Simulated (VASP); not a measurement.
# ScIn3 (P4/mmm) in VASP: notebook

ScIn3 is run at these levels: PBEsol; tasks: electric field gradients.

Program: VASP 6.6.1. These are calculated values, not measurements. Logs are shortened: lines on timing, memory, paths and dates and some standing lists are left out, and cuts for length are marked.

### Step 1. The cell of the first run

It takes space group P4/mmm (No. 123, tetragonal). The conventional cell has a = 4.371 Å, b = 4.371 Å, c = 4.460 Å, α = 90.00°, β = 90.00°, γ = 90.00°. Sc (site symmetry 4/mmm) has 12 In at 3.09 to 3.12 Å within 4.1 Å. In (site symmetry mmm) has 8 In at 3.09 to 3.12 Å and 4 Sc at 3.12 Å within 4.1 Å. In (site symmetry 4/mmm) has 4 Sc at 3.09 Å and 8 In at 3.12 Å within 4.1 Å.

### Step 2. Electric field gradients, PBEsol (equal xx and yy strain of -2 %)

Input file INCAR:

```
SYSTEM = ScIn3
ALGO = Normal
EDIFF = 1E-8
ENCUT = 520
GGA = PS
ISIF = 2
ISMEAR = -1
LASPH = .True.
LCHARG = .False.
LEFG = .True.
LREAL = .False.
LWAVE = .False.
NBANDS = 33
NELM = 100
PREC = Accurate
SIGMA = 0.08
```

Input file KPOINTS:

```
k-points
0
Gamma
  8 8 8
  0 0 0
```

Input file POSCAR:

```
ScIn3
1.0
    4.3708000000      0.0000000000      0.0000000000
    0.0000000000      4.3708000000      0.0000000000
    0.0000000000      0.0000000000      4.4600000000
Sc In
1 3
Direct
    0.0000000000      0.0000000000      0.0000000000
    0.0000000000      0.5000000000      0.5000000000
    0.5000000000      0.0000000000      0.5000000000
    0.5000000000      0.5000000000      0.0000000000
```

Potentials or basis: VASP PAW PBE potentials, release 64 (Sc_sv, In_d).

Launch:

```
$ cat potpaw_PBE.64/Sc_sv/POTCAR potpaw_PBE.64/In_d/POTCAR > POTCAR
$ mpirun -np 1 vasp_std > vasp.out
```

OUTCAR:

```text
SYSTEM = ScIn3
   EDIFF = 1E-8
   ENCUT = 520
   GGA = PS
   ISIF = 2
   ISMEAR = -1
   LASPH = .True.
   LREAL = .False.
   NELM = 100
   PREC = Accurate

 ion  position               nearest neighbor table
   1  0.000  0.000  0.000-   4 3.09   4 3.09   4 3.09   4 3.09   3 3.12   2 3.12   3 3.12   2 3.12
                             3 3.12   2 3.12   3 3.12   2 3.12
   2  0.000  0.500  0.500-   3 3.09   3 3.09   3 3.09   3 3.09   4 3.12   1 3.12   1 3.12   1 3.12
                             4 3.12   4 3.12   4 3.12   1 3.12
   3  0.500  0.000  0.500-   2 3.09   2 3.09   2 3.09   2 3.09   4 3.12   1 3.12   4 3.12   4 3.12
                             1 3.12   4 3.12   1 3.12   1 3.12
   4  0.500  0.500  0.000-   1 3.09   1 3.09   1 3.09   1 3.09   3 3.12   2 3.12   3 3.12   3 3.12
                             3 3.12   2 3.12   2 3.12   2 3.12

  LATTYP: Found a simple tetragonal cell.
 ALAT       =     4.3708000000
 C/A-ratio  =     1.0204081633

  Lattice vectors:

 A1 = (   4.3708000000,   0.0000000000,   0.0000000000)
 A2 = (   0.0000000000,   4.3708000000,   0.0000000000)
 A3 = (   0.0000000000,   0.0000000000,   4.4600000000)

Analysis of symmetry for initial positions (statically):
=====================================================================
 Subroutine PRICEL returns:
 Original cell was already a primitive cell.

 Routine SETGRP: Setting up the symmetry group for a
 simple tetragonal supercell.

 Subroutine GETGRP returns: Found 16 space group operations
 (whereof 16 operations were pure point group operations)
 out of a pool of 16 trial point group operations.

The static configuration has the point symmetry D_4h.

Analysis of symmetry for dynamics (positions and initial velocities):
=====================================================================
 Subroutine PRICEL returns:
 Original cell was already a primitive cell.

 Routine SETGRP: Setting up the symmetry group for a
 simple tetragonal supercell.

 Subroutine GETGRP returns: Found 16 space group operations
 (whereof 16 operations were pure point group operations)
 out of a pool of 16 trial point group operations.

The dynamic configuration has the point symmetry D_4h.

 Subroutine INISYM returns: Found 16 space group operations
 (whereof 16 operations are pure point group operations),
 and found     1 'primitive' translations

----------------------------------------------------------------------------------------

                                     Primitive cell

  volume of cell :      85.2034

  direct lattice vectors                    reciprocal lattice vectors
     4.370800000  0.000000000  0.000000000     0.228791068  0.000000000  0.000000000
     0.000000000  4.370800000  0.000000000     0.000000000  0.228791068  0.000000000
     0.000000000  0.000000000  4.460000000     0.000000000  0.000000000  0.224215247

  length of vectors
     4.370800000  4.370800000  4.460000000     0.228791068  0.228791068  0.224215247

  position of ions in fractional coordinates (direct lattice)
     0.000000000  0.000000000  0.000000000
     0.000000000  0.500000000  0.500000000
     0.500000000  0.000000000  0.500000000
     0.500000000  0.500000000  0.000000000

  ion indices of the primitive-cell ions
   primitive index   ion index
                 1           1
                 2           2
                 3           3
                 4           4

----------------------------------------------------------------------------------------

 KPOINTS: k-points

Automatic generation of k-mesh.
 Grid dimensions read from file:
 generate k-points for:    8    8    8

 Generating k-lattice:

  Cartesian coordinates                     Fractional coordinates (reciprocal lattice)
     0.028598883  0.000000000  0.000000000     0.125000000  0.000000000  0.000000000
     0.000000000  0.028598883  0.000000000     0.000000000  0.125000000  0.000000000
     0.000000000  0.000000000  0.028026906     0.000000000  0.000000000  0.125000000

  Length of vectors
     0.028598883  0.028598883  0.028026906

  Shift w.r.t. Gamma in fractional coordinates (k-lattice)
     0.000000000  0.000000000  0.000000000

 Subroutine IBZKPT returns following result:
 ===========================================

 Found     75 irreducible k-points:

 Following reciprocal coordinates:
            Coordinates               Weight
  0.000000  0.000000  0.000000      1.000000
  0.125000  0.000000  0.000000      4.000000
  0.250000  0.000000  0.000000      4.000000
  0.375000  0.000000  0.000000      4.000000
  0.500000  0.000000  0.000000      2.000000
  0.125000  0.125000  0.000000      4.000000
[... 16 lines left out ...]
  0.375000  0.125000  0.125000     16.000000
  0.500000  0.125000  0.125000      8.000000
 [... further k-points ...]
   k-points           NKPTS =     75   k-points in BZ     NKDIM =     75   number of bands    NBANDS=     33
   number of dos      NEDOS =    301   number of ions     NIONS =      4
   total plane-waves  NPLWV =  46656
   dimension x,y,z NGX =    36 NGY =   36 NGZ =   36
   dimension x,y,z NGXF=    72 NGYF=   72 NGZF=   72
   ions per type =               1   3
   NGX,Y,Z   is equivalent  to a cutoff of  13.69, 13.69, 13.42 a.u.
   NGXF,Y,Z  is equivalent  to a cutoff of  27.39, 27.39, 26.84 a.u.
 SYSTEM =  ScIn3
   PREC   = accura    normal or accurate (medium, high low for compatibility)
   ISTART =      0    job   : 0-new  1-cont  2-samecut
   ICHARG =      2    charge: 1-file 2-atom 10-const
   ISPIN  =      1    spin polarized calculation?
   LNONCOLLINEAR =      F non collinear calculations
   LSORBIT =      F    spin-orbit coupling
   LASPH  =      T    aspherical Exc in radial PAW
   ENCUT  =  520.0 eV  38.22 Ry    6.18 a.u.   8.13  8.13  8.29*2*pi/ulx,y,z
   NELM   =    100;   NELMIN=  2; NELMDL= -5     # of ELM steps
   EDIFF  = 0.1E-07   stopping-criterion for ELM
   LREAL  =      F    real-space projection
   EDIFFG = 0.1E-06   stopping-criterion for IOM
   NSW    =      0    number of steps for IOM
   IBRION =     -1    ionic relax: 0-MD 1-quasi-New 2-CG
   NFREE  =      0    steps in history (QN), initial steepest desc. (CG)
   ISIF   =      2    stress and relaxation
   ISYM   =      2    0-nonsym 1-usesym 2-fastsym
   POTIM  = 0.5000    time-step for ionic-motion
   TEBEG  =    0.0;   TEEND  =   0.0 temperature during run
   PSTRESS=    0.0 pullay stress
   NELECT =      50.0000    total number of electrons
   NUPDOWN=      -1.0000    fix difference up-down
   EMIN   =  10.00;   EMAX   =-10.00  energy-range for DOS
   EFERMI =   0.00;   METHOD = LEGACY
   ISMEAR =    -1;   SIGMA  =   0.08  broadening in eV -4-tet -1-fermi 0-gaus
   EFERMI_NEDOS =   21; number of points for ismear=-14 and -15
   IALGO  =     38    algorithm
   IMIX   =      4    mixing-type and parameters
     AMIX     =   0.40;   BMIX     =  1.00
     AMIX_MAG =   1.60;   BMIX_MAG =  1.00
  volume/ion in A,a.u.               =      21.30       143.75
  Fermi-wavevector in a.u.,A,eV,Ry     =   1.370606  2.590070 25.559367  1.878560
  Thomas-Fermi vector in A             =   2.496377
   LORBIT       =      0    0 simple, 1 ext, 2 COOP (PROOUT), +10 PAW based schemes
   GGA     = PS    functional components
   LHFCALC =     F    Hartree Fock is set to
   AEXX    =    0.0000 exact exchange contribution
   IVDW    =     0    specifies the selected vdW correction
   LEPSILON=     F    determine dielectric tensor
   LRPA    =     F    only Hartree local field effects (RPA)
 non-spin polarized calculation
  energy-cutoff  :      520.00
  volume of cell :       85.20
 maximum number of plane-waves:      2317
 NGX is ok and might be reduce to    36
   NGX = 17   NGY = 17   NGZ = 17

 number of electron      49.9999983 magnetization

 Free energy of the ion-electron system (eV)
  ---------------------------------------------------
  ext. energy  EPLUGINS =         0.00000000
  ---------------------------------------------------
  free energy    TOTEN  =       -17.03411342 eV

  energy without entropy =      -16.99835227  energy(sigma->0) =      -17.01623285

 E-fermi :   8.7090     XC(G=0): -11.2174

 val. band max:        8.6945247553   @ k =   0.3750   0.2500   0.0000
 cond. band min:       8.7347819864   @ k =   0.3750   0.2500   0.0000
 fundamental gap:      0.0402572311
 Fermi energy:         8.7090476500

 k-point     1 :       0.0000    0.0000    0.0000
  band No.  band energies     occupation
      1     -40.8424      2.00000
      2     -19.6081      2.00000
      3     -19.5941      2.00000
      4     -19.5941      2.00000
      5      -6.4426      2.00000
      6      -6.4308      2.00000
[... 25 lines left out ...]
     32      13.2296      0.00000
     33      13.2986      0.00000

 k-point     2 :       0.1250    0.0000    0.0000
  band No.  band energies     occupation
      1     -40.8423      2.00000
      2     -19.6082      2.00000
      3     -19.5963      2.00000
      4     -19.5942      2.00000
      5      -6.4181      2.00000
      6      -6.4020      2.00000
[... 25 lines left out ...]
     32      13.3187      0.00000
     33      13.4419      0.00000

 k-point     3 :       0.2500    0.0000    0.0000
  band No.  band energies     occupation
      1     -40.8421      2.00000
      2     -19.6084      2.00000
      3     -19.6018      2.00000
      4     -19.5945      2.00000
      5      -6.3724      2.00000
      6      -6.3513      2.00000
[... 25 lines left out ...]
     32      13.1446      0.00000
     33      13.3941      0.00000

 k-point     4 :       0.3750    0.0000    0.0000
  band No.  band energies     occupation
      1     -40.8420      2.00000
      2     -19.6086      2.00000
      3     -19.6072      2.00000
      4     -19.5947      2.00000
      5      -6.3531      2.00000
      6      -6.2660      2.00000
[... 673 lines left out ...]
     32      13.1400      0.00000
     33      13.3430      0.00000

 k-point    23 :       0.3750    0.1250    0.1250
  band No.  band energies     occupation
      1     -40.8419      2.00000
      2     -19.6101      2.00000
      3     -19.6065      2.00000
      4     -19.5965      2.00000
      5      -6.3208      2.00000
      6      -6.2481      2.00000
[... 25 lines left out ...]
     32      12.6885      0.00000
     33      13.6967      0.00000

 k-point    24 :       0.5000    0.1250    0.1250
  band No.  band energies     occupation
      1     -40.8418      2.00000
      2     -19.6100      2.00000
      3     -19.6087      2.00000
      4     -19.5965      2.00000
      5      -6.3083      2.00000
      6      -6.1960      2.00000
[... 25 lines left out ...]
     32      12.9533      0.00000
     33      13.5782      0.00000

 [... further k-points ...]

------------------------ aborting loop because EDIFF is reached ----------------------------------------

  FORCE on cell =-STRESS in cart. coord.  units (eV):
  Direction    XX          YY          ZZ          XY          YZ          ZX
  --------------------------------------------------------------------------------------
  -------------------------------------------------------------------------------------
  Total        1.6021995      1.6021995      0.9209126      0.0000000      0.0000000     -0.0000000
  in kB       30.1280099     30.1280099     17.3169850      0.0000000      0.0000000     -0.0000000
  external PRESSURE =      25.8576683 kB  Pullay stress =       0.0000000 kB

 VOLUME and BASIS-vectors are now :
 -----------------------------------------------------------------------------
  energy-cutoff  :      520.00
  volume of cell :       85.20
      direct lattice vectors                 reciprocal lattice vectors
     4.370800000  0.000000000  0.000000000     0.228791068  0.000000000  0.000000000
     0.000000000  4.370800000  0.000000000     0.000000000  0.228791068  0.000000000
     0.000000000  0.000000000  4.460000000     0.000000000  0.000000000  0.224215247

 POSITION                                       TOTAL-FORCE (eV/Angst)
 -----------------------------------------------------------------------------------
      0.00000      0.00000      0.00000         0.000000      0.000000      0.000000
      0.00000      2.18540      2.23000         0.000000      0.000000      0.000000
      2.18540      0.00000      2.23000         0.000000      0.000000      0.000000
      2.18540      2.18540      0.00000         0.000000      0.000000      0.000000
 -----------------------------------------------------------------------------------
    total drift:                                0.000000      0.000000      0.000000

  FREE ENERGIE OF THE ION-ELECTRON SYSTEM (eV)
  ---------------------------------------------------
  free  energy   TOTEN  =       -17.0341134242 eV

  energy  without entropy=      -16.9983522665  energy(sigma->0) =      -17.01623285

 Electric field gradients (V/A^2)
---------------------------------------------------------------------
 ion       V_xx      V_yy      V_zz      V_xy      V_xz      V_yz
---------------------------------------------------------------------
   1      -1.526    -1.526     3.052    -0.000    -0.000    -0.000
   2      95.054   -50.551   -44.503    -0.000    -0.000     0.000
   3     -50.551    95.054   -44.503    -0.000    -0.000     0.000
   4     -53.608   -53.608   107.216    -0.000    -0.000     0.000
---------------------------------------------------------------------

 Electric field gradients after diagonalization (V/A^2)
 (convention: |V_zz| > |V_xx| > |V_yy|)
----------------------------------------------------------------------
 ion       V_xx      V_yy      V_zz     asymmetry (V_yy - V_xx)/ V_zz
----------------------------------------------------------------------
   1      -1.526    -1.526     3.052       0.000
   2     -50.551   -44.503    95.054       0.064
   3     -50.551   -44.503    95.054       0.064
   4     -53.608   -53.608   107.216       0.000
----------------------------------------------------------------------

           NMR quadrupolar parameters

 Cq : quadrupolar parameter    Cq=e*Q*V_zz/h
 eta: asymmetry parameters     (V_yy - V_xx)/ V_zz
 Q  : nuclear electric quadrupole moment in mb (millibarn)
----------------------------------------------------------------------
 ion       Cq(MHz)       eta       Q (mb)
----------------------------------------------------------------------
   1       0.007       0.000       1.000
   2       0.230       0.064       1.000
   3       0.230       0.064       1.000
   4       0.259       0.000       1.000
----------------------------------------------------------------------
```

Wall time 2.9 min (1 thread of Intel Xeon Platinum 8488C (Sapphire Rapids), shared host); peak memory 0.32 GiB.

Results:

| Quantity | Value |
| --- | --- |
| Free energy | -17.0341 eV |
| Pressure | 2.6 GPa |
| Band gap on the k mesh | zero (bands 25 and 26 overlap by 3.37 eV) |
| Largest electric field gradient by atom | Sc +3.1; In +95.1, +107.2 (each value once) V/Å² |

Stress tensor (GPa, compression positive):
```
3.01 0.00 0.00
0.00 3.01 0.00
0.00 0.00 1.73
```

Levels at points of the mesh, in eV from the Fermi level:
| k point | band 21 | band 22 | band 23 | band 24 | band 25 | band 26 | band 27 | band 28 | band 29 | band 30 |
| --- | --- | --- | --- | --- | --- | --- | --- | --- | --- | --- |
| (0.00, 0.00, 0.00) | -2.73 | -2.48 | -2.27 | -2.02 | -2.02 | 1.39 | 1.39 | 1.44 | 2.52 | 3.02 |
| (0.50, 0.00, 0.00) | -7.61 | -1.67 | -1.49 | -1.06 | -0.94 | 1.12 | 1.34 | 1.37 | 1.40 | 2.35 |
| (0.50, 0.50, 0.00) | -5.99 | -5.99 | -4.26 | -0.50 | -0.50 | 0.94 | 1.68 | 1.73 | 1.95 | 2.88 |
| (0.00, 0.00, 0.50) | -7.66 | -1.52 | -1.52 | -0.98 | -0.79 | 1.16 | 1.31 | 1.31 | 1.44 | 2.42 |
| (0.50, 0.00, 0.50) | -6.11 | -6.06 | -4.26 | -0.44 | -0.37 | 1.20 | 1.55 | 1.69 | 2.11 | 3.14 |
| (0.50, 0.50, 0.50) | -4.98 | -4.98 | -4.43 | -3.21 | -3.13 | -3.13 | 1.45 | 1.91 | 1.96 | 2.91 |

Electric field gradients, principal values (V/Å²):
| atom | least | middle | greatest (by size) |
| --- | --- | --- | --- |
| 1 Sc | -1.526 | -1.526 | 3.052 |
| 2 In | -44.503 | -50.551 | 95.054 |
| 3 In | -44.503 | -50.551 | 95.054 |
| 4 In | -53.608 | -53.608 | 107.216 |

Caveat: the cell differs from its parent crystal (equal xx and yy strain of -2 %); without QUAD_EFG the Cq values of the log hold for a quadrupole moment of 1 mb, not for the nuclei; the PAW data sets were made with another functional, which shifts forces and pressure a little; spin-orbit coupling is left out, which moves the levels of the heavy elements.

(Part 1 of 3 ends here.)

The gap in the log of VASP goes by the Fermi energy; the results here count the filled bands.